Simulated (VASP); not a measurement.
# A VASP study of VN (Uakitite) (PBE + D3(BJ) + U): structure first, properties next, part 5 of 10

What structure does VN (Uakitite) take at this level, and what are its properties? Left out of this account: 1 further run (relaxation: it shows nothing beyond the runs told). The start is a cell from a database of measured crystal structures.

VASP 6.6.1, plane waves and PAW; the level of theory is named at each step.

Still holding for the runs below: The magnetic order is the lowest of the few collinear ones that converged above; longer or canted patterns were not tried. The cell is doubled for it, so bands and modes from the zone boundary of the chemical cell fold onto Γ and the labels are those of the larger cell.

So far, gap on the k-mesh (eV): step 3 (magnetic order: antiferromagnetic, q = (0, 0, 1/2)) 0.466; step 6 (full relaxation (PBE + D3(BJ) + U)) 0.868. The relaxed cell has a = 3.020, c = 7.319 Å (conventional setting).

**7. Second relaxation**

Level of this step: PBE with D3(BJ), DFT+U (V d 4 eV), spin-polarised from an antiferromagnetic start; plane waves and PAW (V_sv, N) (VASP).

A relaxation keeps the plane waves of the cell it began with, so it is repeated from the new cell, on a basis made for it.

The input, INCAR:

```
SYSTEM = VN
PREC = Accurate
ENCUT = 520
EDIFF = 1E-06
NELM = 100
ISMEAR = 0
SIGMA = 0.05
LREAL = .FALSE.
ALGO = Normal
GGA = PE
IVDW = 12
NBANDS = 26
ISPIN = 2
MAGMOM = 1.76 -1.76 0 0
LDAU = .TRUE.
LDAUTYPE = 2
LDAUL = 2 -1
LDAUU = 4 0
LDAUJ = 0 0
LDAUPRINT = 1
LASPH = .TRUE.
LMAXMIX = 4
LORBIT = 11
LWAVE = .FALSE.
LCHARG = .FALSE.
KPAR = 4
IBRION = 2
NSW = 60
ISIF = 3
EDIFFG = -0.01
```

The input, POSCAR:

```
VN
1.0
    0.0000000000      2.1353229044      2.1353229044
    2.1353229044      0.0000000000      2.1353229044
    4.2404973432      4.2404973432      0.0301484657
V N
2 2
Direct
    0.0000000000      0.0000000000      0.0000000000
    0.0000000000      0.0000000000      0.5000000000
    0.5000000000      0.5000000000      0.2500000000
    0.5000000000      0.5000000000      0.7500000000
```

The input, KPOINTS:

```
Automatic mesh
0
Gamma
9 9 9
0 0 0
```

PAW data sets: V_sv and N (PBE family, release 64).

Run with:

```sh
$ mpirun -np 4 vasp_std
```

The program printed:

```text
[... set-up lines as in an earlier step ...]
 entering main loop
       N       E                     dE             d eps       ncg     rms          rms(c)
DAV:   1     0.434360142823E+03    0.43436E+03   -0.20003E+04  8904   0.157E+03
DAV:   2    -0.795673424449E+01   -0.44232E+03   -0.42700E+03  9058   0.493E+02
DAV:   3    -0.407299986266E+02   -0.32773E+02   -0.32040E+02 10300   0.131E+02
DAV:   4    -0.415911518284E+02   -0.86115E+00   -0.85581E+00 10610   0.200E+01
DAV:   5    -0.416002096657E+02   -0.90578E-02   -0.90524E-02 10268   0.220E+00    0.355E+01
DAV:   6    -0.324927833509E+02    0.91074E+01   -0.80307E+01 11072   0.723E+01    0.174E+01
DAV:   7    -0.314914855957E+02    0.10013E+01   -0.20261E+01 10174   0.398E+01    0.114E+01
DAV:   8    -0.315693052405E+02   -0.77820E-01   -0.22308E+00  9578   0.986E+00    0.496E+00
DAV:   9    -0.319527314012E+02   -0.38343E+00   -0.30235E+00 10128   0.648E+00    0.255E+00
DAV:  10    -0.320982840110E+02   -0.14555E+00   -0.20373E-01 10470   0.378E+00    0.144E+00
DAV:  11    -0.321683021708E+02   -0.70018E-01   -0.75991E-02  9314   0.171E+00    0.849E-01
DAV:  12    -0.321817032490E+02   -0.13401E-01   -0.27378E-02  9372   0.104E+00    0.346E-01
DAV:  13    -0.321855311136E+02   -0.38279E-02   -0.50738E-03 10100   0.511E-01    0.248E-01
DAV:  14    -0.321867631385E+02   -0.12320E-02   -0.44803E-03  9624   0.341E-01    0.120E-01
DAV:  15    -0.321870462779E+02   -0.28314E-03   -0.79709E-04  9630   0.247E-01    0.860E-02
DAV:  16    -0.321871020991E+02   -0.55821E-04   -0.27190E-04  8944   0.136E-01    0.262E-02
DAV:  17    -0.321871142026E+02   -0.12104E-04   -0.51916E-05  9156   0.532E-02    0.150E-02
DAV:  18    -0.321871155486E+02   -0.13460E-05   -0.98020E-06  7610   0.201E-02    0.659E-03
DAV:  19    -0.321871160126E+02   -0.46400E-06   -0.14672E-06  5388   0.107E-02
   1 F= -.33848842E+02 E0= -.33848842E+02  d E =-.338488E+02  mag=    -0.0000
 curvature:   0.00 expect dE= 0.000E+00 dE for cont linesearch  0.000E+00
 trial: gam= 0.00000 g(F)=  0.749E-59 g(S)=  0.203E-03 ort = 0.000E+00 (trialstep = 0.100E+01)
 search vector abs. value=  0.203E-03
 bond charge predicted
       N       E                     dE             d eps       ncg     rms          rms(c)
DAV:   1    -0.321946429012E+02   -0.75274E-02   -0.70011E-02  8914   0.300E+00    0.540E-01
DAV:   2    -0.321921575686E+02    0.24853E-02   -0.98239E-03  8938   0.120E+00    0.186E-01
DAV:   3    -0.321918031442E+02    0.35442E-03   -0.10601E-03  8936   0.274E-01    0.922E-02
DAV:   4    -0.321917564674E+02    0.46677E-04   -0.55389E-04  9960   0.184E-01    0.413E-02
DAV:   5    -0.321917504750E+02    0.59924E-05   -0.16353E-05  9498   0.320E-02    0.250E-02
DAV:   6    -0.321917475181E+02    0.29570E-05   -0.29156E-05  9300   0.404E-02    0.112E-02
DAV:   7    -0.321917455403E+02    0.19778E-05   -0.79079E-06  7658   0.170E-02    0.345E-03
DAV:   8    -0.321917456477E+02   -0.10747E-06   -0.29091E-07  4436   0.645E-03
   2 F= -.33848822E+02 E0= -.33848822E+02  d E =0.197632E-04  mag=    -0.0000
 trial-energy change:    0.000020  1 .order    0.000008   -0.000203    0.000220
 step:   0.4402(harm=  0.4807)  dis= 0.00000  next Energy=   -33.848886 (dE=-0.438E-04)
 bond charge predicted
       N       E                     dE             d eps       ncg     rms          rms(c)
DAV:   1    -0.321901139921E+02    0.16315E-02   -0.21973E-02  8916   0.168E+00    0.302E-01
DAV:   2    -0.321893264871E+02    0.78751E-03   -0.30289E-03  8944   0.670E-01    0.103E-01
DAV:   3    -0.321892210006E+02    0.10549E-03   -0.33004E-04  8912   0.151E-01    0.512E-02
DAV:   4    -0.321892085379E+02    0.12463E-04   -0.16761E-04  9980   0.103E-01    0.229E-02
DAV:   5    -0.321892075781E+02    0.95981E-06   -0.47326E-06  7796   0.175E-02
   3 F= -.33848885E+02 E0= -.33848885E+02  d E =-.430866E-04  mag=    -0.0000
 curvature:  -0.24 expect dE=-0.103E-04 dE for cont linesearch -0.101E-04
 trial: gam=-0.24532 g(F)=  0.150E-57 g(S)=  0.429E-04 ort = 0.928E-04 (trialstep = 0.888E+00)
 search vector abs. value=  0.964E-05
 reached required accuracy - stopping structural energy minimisation
```

It took 2 min on 4 MPI ranks of AMD EPYC 7R43, shared host; peak memory 1 GiB.

Parts of OUTCAR (step 7):

```text
   ENCUT  =  520.0 eV  38.22 Ry    6.18 a.u.   5.61  5.61 11.15*2*pi/ulx,y,z

   NELECT =      36.0000    total number of electrons

 Edisp (eV)   -1.65708

atom =   1  type =  1  l = 2

 onsite density matrix

spin component  1

  0.6232  0.2452 -0.0512  0.2452 -0.0000
  0.2452  0.6232 -0.0256 -0.2452  0.0443
 -0.0512 -0.0256  0.2557 -0.0256  0.0000
  0.2452 -0.2452 -0.0256  0.6232 -0.0443
 -0.0000  0.0443  0.0000 -0.0443  0.2557

spin component  2

  0.0667 -0.0020  0.0048 -0.0020 -0.0000
 -0.0020  0.0667  0.0024  0.0020 -0.0041
  0.0048  0.0024  0.1970  0.0024  0.0000
 -0.0020  0.0020  0.0024  0.0667  0.0041
 -0.0000 -0.0041  0.0000  0.0041  0.1970

 occupancies and eigenvectors

  o =  0.0644  v =  0.0000  0.0000  0.0000  0.0000  0.0000 -0.0000  0.7064  0.0000 -0.7064  0.0442      0.0000  0.0000  0.0000  0.0000  0.0000  0.0000  0.0000  0.0000  0.0000  0.0000
  o =  0.0644  v =  0.0000  0.0000  0.0000  0.0000  0.0000 -0.8157 -0.4079  0.0442 -0.4078 -0.0000      0.0000  0.0000  0.0000  0.0000  0.0000  0.0000  0.0000  0.0000  0.0000  0.0000
  o =  0.0706  v =  0.0000  0.0000  0.0000  0.0000  0.0000  0.5774 -0.5774 -0.0000 -0.5774 -0.0000      0.0000  0.0000  0.0000  0.0000  0.0000  0.0000  0.0000  0.0000  0.0000  0.0000
  o =  0.1329  v = -0.5774  0.5774 -0.0000  0.5774  0.0000  0.0000  0.0000  0.0000  0.0000  0.0000      0.0000  0.0000  0.0000  0.0000  0.0000  0.0000  0.0000  0.0000  0.0000  0.0000
  o =  0.1973  v =  0.0000  0.0000  0.0000  0.0000  0.0000 -0.0360 -0.0180 -0.9990 -0.0180  0.0000      0.0000  0.0000  0.0000  0.0000  0.0000  0.0000  0.0000  0.0000  0.0000  0.0000
  o =  0.1973  v =  0.0000  0.0000  0.0000  0.0000  0.0000  0.0000 -0.0312  0.0000  0.0312  0.9990      0.0000  0.0000  0.0000  0.0000  0.0000  0.0000  0.0000  0.0000  0.0000  0.0000
  o =  0.2494  v = -0.0823 -0.0411 -0.9949 -0.0411  0.0000  0.0000  0.0000  0.0000  0.0000  0.0000      0.0000  0.0000  0.0000  0.0000  0.0000  0.0000  0.0000  0.0000  0.0000  0.0000
  o =  0.2494  v =  0.0000 -0.0713  0.0000  0.0713  0.9949  0.0000  0.0000  0.0000  0.0000  0.0000      0.0000  0.0000  0.0000  0.0000  0.0000  0.0000  0.0000  0.0000  0.0000  0.0000
  o =  0.8748  v =  0.0000  0.7035 -0.0000 -0.7035  0.1008  0.0000  0.0000  0.0000  0.0000  0.0000      0.0000  0.0000  0.0000  0.0000  0.0000  0.0000  0.0000  0.0000  0.0000  0.0000
  o =  0.8748  v = -0.8123 -0.4062  0.1008 -0.4062  0.0000  0.0000  0.0000  0.0000  0.0000  0.0000      0.0000  0.0000  0.0000  0.0000  0.0000  0.0000  0.0000  0.0000  0.0000  0.0000

atom =   2  type =  1  l = 2

 onsite density matrix

spin component  1

spin component  2

  0.6232  0.2452 -0.0512  0.2452  0.0000
  0.2452  0.6232 -0.0256 -0.2452  0.0443
 -0.0512 -0.0256  0.2557 -0.0256  0.0000
  0.2452 -0.2452 -0.0256  0.6232 -0.0443
  0.0000  0.0443  0.0000 -0.0443  0.2557

 occupancies and eigenvectors

  o =  0.0644  v =  0.0000  0.7064 -0.0000 -0.7064  0.0442  0.0000  0.0000  0.0000  0.0000  0.0000      0.0000  0.0000  0.0000  0.0000  0.0000  0.0000  0.0000  0.0000  0.0000  0.0000
  o =  0.0644  v = -0.8157 -0.4078  0.0442 -0.4079  0.0000  0.0000  0.0000  0.0000  0.0000  0.0000      0.0000  0.0000  0.0000  0.0000  0.0000  0.0000  0.0000  0.0000  0.0000  0.0000
  o =  0.0706  v =  0.5774 -0.5774 -0.0000 -0.5774 -0.0000  0.0000  0.0000  0.0000  0.0000  0.0000      0.0000  0.0000  0.0000  0.0000  0.0000  0.0000  0.0000  0.0000  0.0000  0.0000
  o =  0.1329  v =  0.0000  0.0000  0.0000  0.0000  0.0000 -0.5774  0.5774 -0.0000  0.5774  0.0000      0.0000  0.0000  0.0000  0.0000  0.0000  0.0000  0.0000  0.0000  0.0000  0.0000
  o =  0.1973  v = -0.0360 -0.0180 -0.9990 -0.0180  0.0000  0.0000  0.0000  0.0000  0.0000  0.0000      0.0000  0.0000  0.0000  0.0000  0.0000  0.0000  0.0000  0.0000  0.0000  0.0000
  o =  0.1973  v =  0.0000 -0.0312  0.0000  0.0312  0.9990  0.0000  0.0000  0.0000  0.0000  0.0000      0.0000  0.0000  0.0000  0.0000  0.0000  0.0000  0.0000  0.0000  0.0000  0.0000
  o =  0.2494  v =  0.0000  0.0000  0.0000  0.0000  0.0000 -0.0823 -0.0411 -0.9949 -0.0411  0.0000      0.0000  0.0000  0.0000  0.0000  0.0000  0.0000  0.0000  0.0000  0.0000  0.0000
  o =  0.2494  v =  0.0000  0.0000  0.0000  0.0000  0.0000  0.0000 -0.0713  0.0000  0.0713  0.9949      0.0000  0.0000  0.0000  0.0000  0.0000  0.0000  0.0000  0.0000  0.0000  0.0000
  o =  0.8748  v =  0.0000  0.0000  0.0000  0.0000  0.0000  0.0000  0.7035 -0.0000 -0.7035  0.1008      0.0000  0.0000  0.0000  0.0000  0.0000  0.0000  0.0000  0.0000  0.0000  0.0000
  o =  0.8748  v =  0.0000  0.0000  0.0000  0.0000  0.0000 -0.8123 -0.4062  0.1008 -0.4062  0.0000      0.0000  0.0000  0.0000  0.0000  0.0000  0.0000  0.0000  0.0000  0.0000  0.0000

 E-fermi :   9.9791

 spin component 1
 k-point     1 :       0.0000    0.0000    0.0000
  band No.  band energies     occupation
    ...
     14       7.6872      1.00000
     15       7.6875      1.00000
     16       8.9426      1.00000
     17       8.9426      1.00000
     18       9.0237      1.00000
     19      10.4299      0.00000
     20      11.2834      0.00000
     21      11.2836      0.00000
     22      13.1875      0.00000
     23      13.2393      0.00000
    ...

 k-point     2 :       0.1111    0.0000    0.0000
  band No.  band energies     occupation
    ...
     14       7.0856      1.00000
     15       7.4120      1.00000
     16       8.2607      1.00000
     17       8.6888      1.00000
     18       8.7070      1.00000
     19      10.6860      0.00000
     20      12.0189      0.00000
     21      12.1218      0.00000
     22      12.8190      0.00000
     23      13.2601      0.00000
    ...

 Edisp (eV)   -1.65968

  Total       0.03445     0.03445     0.03445     0.00034    -0.00034    -0.00034
  in kB       1.43056     1.43056     1.43056     0.01418    -0.01418    -0.01418
  external pressure =        1.43 kB  Pullay stress =        0.00 kB

 POSITION                                       TOTAL-FORCE (eV/Angst)
 -----------------------------------------------------------------------------------
      0.00000      0.00000      0.00000         0.000000     -0.000000     -0.000000
      2.12103      2.12103      0.01520        -0.000000      0.000000      0.000000
      2.12863      2.12863      2.14383        -0.000000      0.000000     -0.000000
      4.24966      4.24966      2.15903        -0.000000      0.000000      0.000000
 -----------------------------------------------------------------------------------
    total drift:                               -0.000000     -0.000000     -0.000000

  FREE ENERGIE OF THE ION-ELECTRON SYSTEM (eV)
  ---------------------------------------------------
  free  energy   TOTEN  =       -33.8488852284 eV

  energy  without entropy=      -33.8488852284  energy(sigma->0) =      -33.84888523

 magnetization (x)
# of ion       s       p       d       tot
------------------------------------------
    1        0.017   0.021   1.781   1.819
    2       -0.017  -0.021  -1.781  -1.819
    3        0.000   0.000   0.000   0.000
    4        0.000   0.000   0.000   0.000
--------------------------------------------------
tot          0.000   0.000  -0.000  -0.000

[... 4 parts as in an earlier step ...]

[... 13 further parts left out ...]
```

CONTCAR:

```
VN
   1.00000000000000
     0.0000000000000086    2.1362288934616456    2.1362288934616283
     2.1362288934616456    0.0000000000000086    2.1362288934616283
     4.2420564755123644    4.2420564755123644    0.0304013115109851
  V               N
     2     2
Direct
     0.0000000000000000    0.0000000000000000    0.0000000000000000
     0.0000000000000000    0.0000000000000000    0.5000000000000000
     0.5000000000000000    0.5000000000000000    0.2500000000000000
     0.5000000000000000    0.5000000000000000    0.7500000000000000
```

Little changed from the start: no atom moved by 0.005 Å and no cell edge by 0.1 %.

This step gave:

```yaml
free_energy_toten: -33.85 eV
fermi_energy: 9.979 eV
pressure: 0.1431 GPa
scf_cycles_over_all_ionic_steps: 32
gap_on_the_k_mesh: 0.8735 eV
least_direct_gap_on_the_k_mesh: 1.406 eV
```

It ends with forces that vanish by symmetry and a pressure of 0.14 GPa. The volume moved by only 0.12 %, so the volume is settled.

(Continued in part 6 of 10.)

[Lines on the potential files, build, host, timing and source positions are cut from VASP's logs without a mark.]

[Logs are printed without paths, hosts, clocks, repeated set-up lines and the standing remarks that a program may print on its own settings, such as how far it seeks lower states.]

[Hosts, paths, dates, database ids (printed as entryN), source tags and the programs' standing remarks are cut or masked in the printed files.]

[A measured line is paired with the nearest computed mode of its activity, which favours agreement.]

[In band tables of VASP the shares of atoms and orbitals are scaled to a sum of 1 inside the atoms' spheres.]
